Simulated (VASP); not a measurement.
# The (0 0 1) face of InSe in VASP, part 4 of 4

How does the (0 0 1) face of InSe behave as a surface? The start is a cell from a database of measured crystal structures.

VASP 6.6.1; PBE; plane waves and PAW (In, Se).

So far. Step 2 (The bulk reference): Energy at zero smearing: -26.24491 eV. Step 3 (Relaxing the slab): The run ended after 13 ionic steps, 1.536 eV below its first step, once the forces on the free atoms met EDIFFG = -0.03.

The database entry behind the starting cell differs from later determinations by our own check (c about 1.7 % long), so it need not match the best structure at ambient conditions.

## (4) Potential and states of the slab (continued)

Electrostatic potential energy in the ca plane at fractional y = 0.333, with atoms of In and Se within 0.2 Å of it. With pseudopotentials it is smooth inside the atoms' cores, unlike the true potential.

Ten even steps from '0' (-33 eV) to '9' (5 eV), each cell a mean:
```
99999999999999999987556899999998778899999999
99999999999999999863213689999984103799999999
99999999999999999841001479999960000589999998
99999999999999999731000379999950120489999998
99999999999999999841001479999961000589999998
99999999999999999964224689999985224799999999
99999999999999999987667899999998878899999999
99999999999999999999888889999999988789999998
99999999999999999999988889999999987678999987
99999999999999999999988889999999987678999987
99999999999999999999888889999999988889999998
```
Columns run along c (16.0 Å, from fractional 0.00 to 0.43 of the cell; values clipped at the 3rd and 97th percentile), rows up along a (4.0 Å). Atoms in or near the plane, at fractional coordinates: In at (0.20, 0.67), Se at (0.32, 0.67).

The density of states holds every band computed, so its fall toward the upper end of the range is no gap.

The map of layer states is cut here 0.5 eV above the Fermi level, so it leaves out the states above that.

The vacuum level lies 4.12 eV above the Fermi level at the upper face; the two faces differ by 0.30 eV, the step that the slab's dipole of 0.023 e·Å makes.

VASP counts the dipole in electrons times Å, so a positive number points the physical dipole along −c.

The program found no field-free point at its default tolerance, but its printed level agrees with the flat part of the planar average.

On this mesh the fine structure of the density of states is sampling noise, and high empty states may be cut by the number of bands.

## (5) Tunnelling image, filled states within 1.5 eV

A partial density over this window, at constant height above the top atom, is the Tersoff-Hamann picture of a tunnelling image.

File INCAR:

```
SYSTEM = InSe
PREC = Normal
ENCUT = 300
EDIFF = 1E-05
NELM = 120
ISMEAR = 0
SIGMA = 0.05
LREAL = .FALSE.
ALGO = Fast
GGA = PE
NBANDS = 56
LWAVE = .FALSE.
LCHARG = .FALSE.
ISTART = 1
LPARD = .TRUE.
NBMOD = -3
EINT = -1.5 0
LSEPB = .FALSE.
LSEPK = .FALSE.
```

File POSCAR:

```
InSe
1.0
    4.0499987506      0.0000000000      0.0000000000
   -2.0249993753      3.5074018033      0.0000000000
    0.0000000000      0.0000000000     37.2460200000
In Se
6 6
Direct
    0.6666666700      0.3333333300      0.2013638000
    0.3333333300      0.6666666700      0.3440909900
    0.3333333300      0.6666666700      0.4286364000
    0.6666666700      0.3333333300      0.5760070855
    0.6666666700      0.3333333300      0.6515401503
    0.3333333300      0.6666666700      0.8045550561
    0.3333333300      0.6666666700      0.2263637800
    0.6666666700      0.3333333300      0.3190910100
    0.6666666700      0.3333333300      0.4536363900
    0.3333333300      0.6666666700      0.5409241683
    0.3333333300      0.6666666700      0.6864273641
    0.6666666700      0.3333333300      0.7682859269
```

File KPOINTS:

```
Automatic mesh
0
Gamma
6 6 1
0 0 0
```

Potentials, in the order of the species: In and Se (PBE family, release 64).

The WAVECAR or CHGCAR of an earlier step is read.

Started as:

```console
$ mpirun -np 2 vasp_std
```

Output:

```text
[banner, memory and clock lines left out]
running    2 mpi-ranks, on    1 nodes
 distrk:  each k-point on    2 cores,    1 groups
 distr:  one band on    1 cores,    2 groups

 POSCAR found type information on POSCAR InSe
 POSCAR found :  2 types and      12 ions
 LDA part: xc-table for (Slater+PW92), standard interpolation
 found WAVECAR, reading the header
 POSCAR, INCAR and KPOINTS ok, starting setup
 FFT: planning ... GRIDC
 FFT: planning ... GRID_SOFT
 FFT: planning ... GRID
 reading WAVECAR
 the WAVECAR file was read successfully
Calculating partial charge density.
NDMOD =  -3
Energy range w.r.t. Fermi energy from INCAR:   -1.500   0.000
Efermi =    0.949
No KPOINTS given: use all of them.

*****************************************************
* Parameters from pardens
*****************************************************

NBMOD is set to  -3
Selected energy range (EINT)   -0.5511   0.9489
Selected all k-points to calculate charge density.
k-point no.    1; bands inside the range    5
  24  25  26  27  28
k-point no.    2; bands inside the range    3
  24  25  26
k-point no.    3; bands inside the range    3
  26  27  28
k-point no.    4; bands inside the range    3
  26  27  28
k-point no.    5; bands inside the range    2
  25  26
k-point no.    6; bands inside the range    3
  26  27  28
k-point no.    7; bands inside the range    1
  26
Finished calculating partial charge density.
VASP will stop now.
```

Run time: 3.8 s. Hardware: 2 MPI ranks of AMD EPYC 7571, shared host.

From OUTCAR (step 5):

```text
   NELECT =      54.0000    total number of electrons

[... 8 parts as in an earlier step ...]

[... 2 further parts left out ...]
```

Local density of states in the window along a and b. Constant height, 2.5 Å above the top atom.

Ten even steps from '0' (0.53 × 1e-3 e/Å³) to '9' (5.77 × 1e-3 e/Å³), each cell a mean:
```
000011112223334444444433322211100000
000111223334455555555443332211100000
011122334455666666665544332211100000
111223445567777877766554332211100000
112234556778888888776554332211100011
123345667889999998776544322111000111
233456678999999988765543221110001111
234556788999999987665433211100001112
334567789999998876554322111000001122
344567788888887765443221110000011122
345566778887776554332211000000011123
344556666666655433221100000000011123
334455555555443322111000000000011122
333444444444332221100000000000011122
223333333332221110000000000000011112
222222222222111100000000000000001111
111222111111110000000000000000001111
111111111110000000000000000000000111
011110000000000000011110000000000000
000000000011111111111111111111000000
000000001111112222222222211111100000
000000111112222333333332222111100000
```
Columns: along a (fractional) from 0 to 0.972; rows upwards: along b (fractional) from 0 to 0.972.

Partial charge density in the ca plane at fractional y = 0.333, with atoms of In and Se within 0.2 Å of it. It is the smooth field of the valence electrons, not physical close to the nuclei.

Ten even steps from '0' (-0.02 Å⁻³) to '9' (0.11 Å⁻³), each cell a mean:
```
11111111111111123455421222211223322212222221
11111111111111224787531111112245445421111112
11111111111111235996321111112366228731111113
11111111111111236995211111112477008841111113
11111111111111235996321111112356337631111113
11111111111111224687531122112234444321111112
11111111111111122455321222211222222112222221
11111111111111112222212232211112211123333332
11111111111111111111112333211111111233444432
11111111111111111111112333211111111223444432
11111111111111112232212222211112211122333322
```
Columns run along c (16.0 Å, from fractional 0.00 to 0.43 of the cell), rows up along a (4.0 Å). Atoms in or near the plane, at fractional coordinates: In at (0.20, 0.67), Se at (0.32, 0.67).

Shared out to the nearest atoms, the partial charge density (by size) has 50 % on Se; its largest share on one atom is 16 % (Se12), and it takes 8 of the 12 atoms to pass 80 %.

Between its 5th and 95th percentile the partial density varies by a factor of 7.0, which sets the contrast of the image.

## (6) Tunnelling image, empty states within 1.5 eV

A partial density over this window, at constant height above the top atom, is the Tersoff-Hamann picture of a tunnelling image.

INCAR, as its differences from that of step 5:

```diff
@@ -16,3 +16,3 @@
 NBMOD = -3
-EINT = -1.5 0
+EINT = 0 1.5
 LSEPB = .FALSE.
```

POSCAR is that of step 5.

KPOINTS is that of step 5.

The run starts from files that an earlier step left in the folder.

Started as:

```console
$ mpirun -np 2 vasp_std
```

Output:

```text
[banner, memory and clock lines left out]
 POSCAR found type information on POSCAR InSe
 POSCAR found :  2 types and      12 ions
 LDA part: xc-table for (Slater+PW92), standard interpolation
 found WAVECAR, reading the header
 POSCAR, INCAR and KPOINTS ok, starting setup
 FFT: planning ... GRIDC
 FFT: planning ... GRID_SOFT
 FFT: planning ... GRID
 reading WAVECAR
 the WAVECAR file was read successfully
Calculating partial charge density.
NDMOD =  -3
Energy range w.r.t. Fermi energy from INCAR:    0.000   1.500
Efermi =    0.949
No KPOINTS given: use all of them.

NBMOD is set to  -3
Selected energy range (EINT)    0.9489   2.4489
Selected all k-points to calculate charge density.
k-point no.    1; bands inside the range    4
  29  30  31  32
k-point no.    2; bands inside the range    4
  27  28  29  30
k-point no.    3; bands inside the range    4
  29  30  31  32
k-point no.    4; bands inside the range    5
  29  30  31  32  33
k-point no.    5; bands inside the range    2
  27  28
k-point no.    6; bands inside the range    0

k-point no.    7; bands inside the range    3
  27  28  29
Finished calculating partial charge density.
VASP will stop now.

[... 2 parts as in an earlier step ...]
```

Elapsed: 3.8 s, on 2 MPI ranks.

Parts of OUTCAR (step 6):

```text
   NELECT =      54.0000    total number of electrons

[... 8 parts as in an earlier step ...]

[... 2 further parts left out ...]
```

Local density of states in the window along a and b. Constant height, 2.5 Å above the top atom.

Ten even steps from '_' (1.19 × 1e-3 e/Å³) to '@' (4.44 × 1e-3 e/Å³), each cell a mean:
```
________......::::::------==================------::::::........________
____......::::::----======++++++++++++++++======----::::::......________
........::::----====++++******************++++==----::::::......________
....::::----====++****######%%%%%%######**++++====--::::........______..
..::::----==++++**####%%%%%%%%%%%%%%####****++==----::::................
::::----==++****##%%%%@@@@@@@@@@@@%%####**++++==--::::..................
::----==++**####%%@@@@@@@@@@@@@@%%%%##****++==----::::................::
----==++****##%%%%@@@@@@@@@@@@@@%%####**++==----::::......____........::
--====++**####%%@@@@@@@@@@@@%%%%##****++==----::::......______......::::
--==++++**####%%%%%%@@%%%%%%####**++++==----::......__________......::--
--==++++**######%%%%%%######****++====--::::....______________....::::--
--====++********####******++++====--::::......________________....::::--
--====++++++++****++++++++====----::::....____________________....::::--
----====================------::::......______________________......::::
::----------------------::::::......__________________________......::::
::::::::::----::::::::::........______________________________........::
..::::::::::::::..............________________________________..........
..........................____________________________________..........
........................................................................
________________..................................................______
______________............::::::::::::::::::::::::::............________
__________..........::::::::------------------::::::::..........________
```
Columns: along a (fractional) from 0 to 0.972; rows upwards: along b (fractional) from 0 to 0.972.

Partial charge density in the ca plane at fractional y = 0.333, with atoms of In and Se within 0.2 Å of it. It is the smooth field of the valence electrons, not physical close to the nuclei.

Ten even steps from '0' (-0.002 Å⁻³) to '9' (0.079 Å⁻³), each cell a mean:
```
00000000000000012333211111000011121100000000
00000000000000113565322221000012344210000001
00000000000000124663101221100012148620000002
00000000000000124762001221100012039830000003
00000000000000123663111221100012248620000002
00000000000000112454321221000012233210000000
00000000000000011233211111000011121110000000
00000000000000001111111111100001122211100111
00000000000000000110011211100011233322111122
00000000000000000111011111100011223322111122
00000000000000001111111111100001122111100111
```
Columns run along c (16.0 Å, from fractional 0.00 to 0.43 of the cell), rows up along a (4.0 Å). Atoms in or near the plane, at fractional coordinates: In at (0.20, 0.67), Se at (0.32, 0.67).

Shared out to the nearest atoms, the partial charge density (by size) has 53 % on In; its largest share on one atom is 12 % (In1), and it takes 10 of the 12 atoms to pass 80 %.

Between its 5th and 95th percentile the partial density varies by a factor of 3.0, which sets the contrast of the image.

## (7) Derived quantities

This step: slab, PBE; plane waves and PAW (VASP 6.6.1).

Derived from the runs above.

## (8) Slab, other settings

This step: PBE; plane waves and PAW (In, Se) (VASP 6.6.1).

The run is repeated with some settings moved, to see what they change.

File INCAR:

```
SYSTEM = InSe
PREC = Normal
ENCUT = 300
EDIFF = 1E-06
NELM = 120
ISMEAR = 0
SIGMA = 0.05
LREAL = .FALSE.
ALGO = Fast
GGA = PE
NBANDS = 39
LORBIT = 11
LWAVE = .FALSE.
LCHARG = .FALSE.
KPAR = 2
IDIPOL = 3
LDIPOL = .TRUE.
DIPOL = 0.5 0.5 0.5
LVHAR = .TRUE.
LVACPOTAV = .TRUE.
NELECT = 54.02
KSPACING = 0.25
```

File POSCAR:

```
InSe
1.0
    4.0499987506      0.0000000000      0.0000000000
   -2.0249993753      3.5074018033      0.0000000000
    0.0000000000      0.0000000000     37.2460200000
In Se
6 6
Selective dynamics
Direct
    0.6666666700      0.3333333300      0.2013638000  F F F
    0.3333333300      0.6666666700      0.3440909900  F F F
    0.3333333300      0.6666666700      0.4286364000  F F F
    0.6666666700      0.3333333300      0.5760070855  T T T
    0.6666666700      0.3333333300      0.6515401503  T T T
    0.3333333300      0.6666666700      0.8045550561  T T T
    0.3333333300      0.6666666700      0.2263637800  F F F
    0.6666666700      0.3333333300      0.3190910100  F F F
    0.6666666700      0.3333333300      0.4536363900  F F F
    0.3333333300      0.6666666700      0.5409241683  T T T
    0.3333333300      0.6666666700      0.6864273641  T T T
    0.6666666700      0.3333333300      0.7682859269  T T T
```

KPOINTS is that of step 6.

Started as:

```console
$ mpirun -np 2 vasp_std
```

Output:

```text
[banner, memory and clock lines left out]
running    2 mpi-ranks, on    1 nodes
[...]
|                                                                             |
|     EEEEEEE  RRRRRR   RRRRRR   OOOOOOO  RRRRRR      ###     ###     ###     |
|     E        R     R  R     R  O     O  R     R     ###     ###     ###     |
|     E        R     R  R     R  O     O  R     R     ###     ###     ###     |
|     EEEEE    RRRRRR   RRRRRR   O     O  RRRRRR       #       #       #      |
|     E        R   R    R   R    O     O  R   R                               |
|     E        R    R   R    R   O     O  R    R      ###     ###     ###     |
|     EEEEEEE  R     R  R     R  OOOOOOO  R     R     ###     ###     ###     |
|                                                                             |
|     LDIPOL = .TRUE. must be selected only for cubic supercells, since       |
|     the quadrupole corrections are currently only implemented for this      |
|     specific geometry.                                                      |
|     Please change your box, or set LDIPOL=.FALSE.                           |
|                                                                             |
|       ---->  I REFUSE TO CONTINUE WITH THIS SICK JOB ... BYE!!! <----       |
|                                                                             |

1
1
```

The job ended after 3.2 s (2 MPI ranks).

Other runs of this cell carry LDIPOL without an error; here NELECT leaves a net charge, and the program allows the two together in cubic cells alone.

VASP stopped before it finished a first electronic cycle.

VASP's message: “LDIPOL = .TRUE. must be selected only for cubic supercells, since the quadrupole corrections are currently only implemented for this”. No number of this run is used.

Settings moved from the usual: NELECT = 54.02.

NELECT differs from the neutral count, so the cell is charged against a uniform background: another system, not a numerical setting.

## (9) What came out

| Property | Result |
| --- | --- |
| work function of the slab | 4.12 eV |

**Reading.** The crystal is layered, but a face of this slab ends in In: the cut runs through a layer and not between layers, so it is not the face along which the crystal cleaves. The work function is 4.12 eV at the upper face and 3.82 eV at the lower, which was held as cut. The crystal is layered and no dispersion term is used, so the spacing and binding between its layers, and what hangs on them, are unreliable. The atom that ends on top (In) moved outwards by 0.22 Å. The surface energy came out under 0.02 J/m² against an unrelaxed bulk reference and is left out as unreliable. The cell in the plane was kept as given and was not relaxed here.

[Lines on the potential files, build, host, timing and source positions are cut from VASP's logs without a mark.]

[Logs are printed without paths, hosts, clocks, repeated set-up lines and the standing remarks that a program may print on its own settings, such as how far it seeks lower states.]

[Hosts, paths, dates, database ids (printed as entryN), source tags and the programs' standing remarks are cut or masked in the printed files.]

[In band tables of VASP the shares of atoms and orbitals are scaled to a sum of 1 inside the atoms' spheres.]

[Runs that stopped without an error message from VASP are left out.]
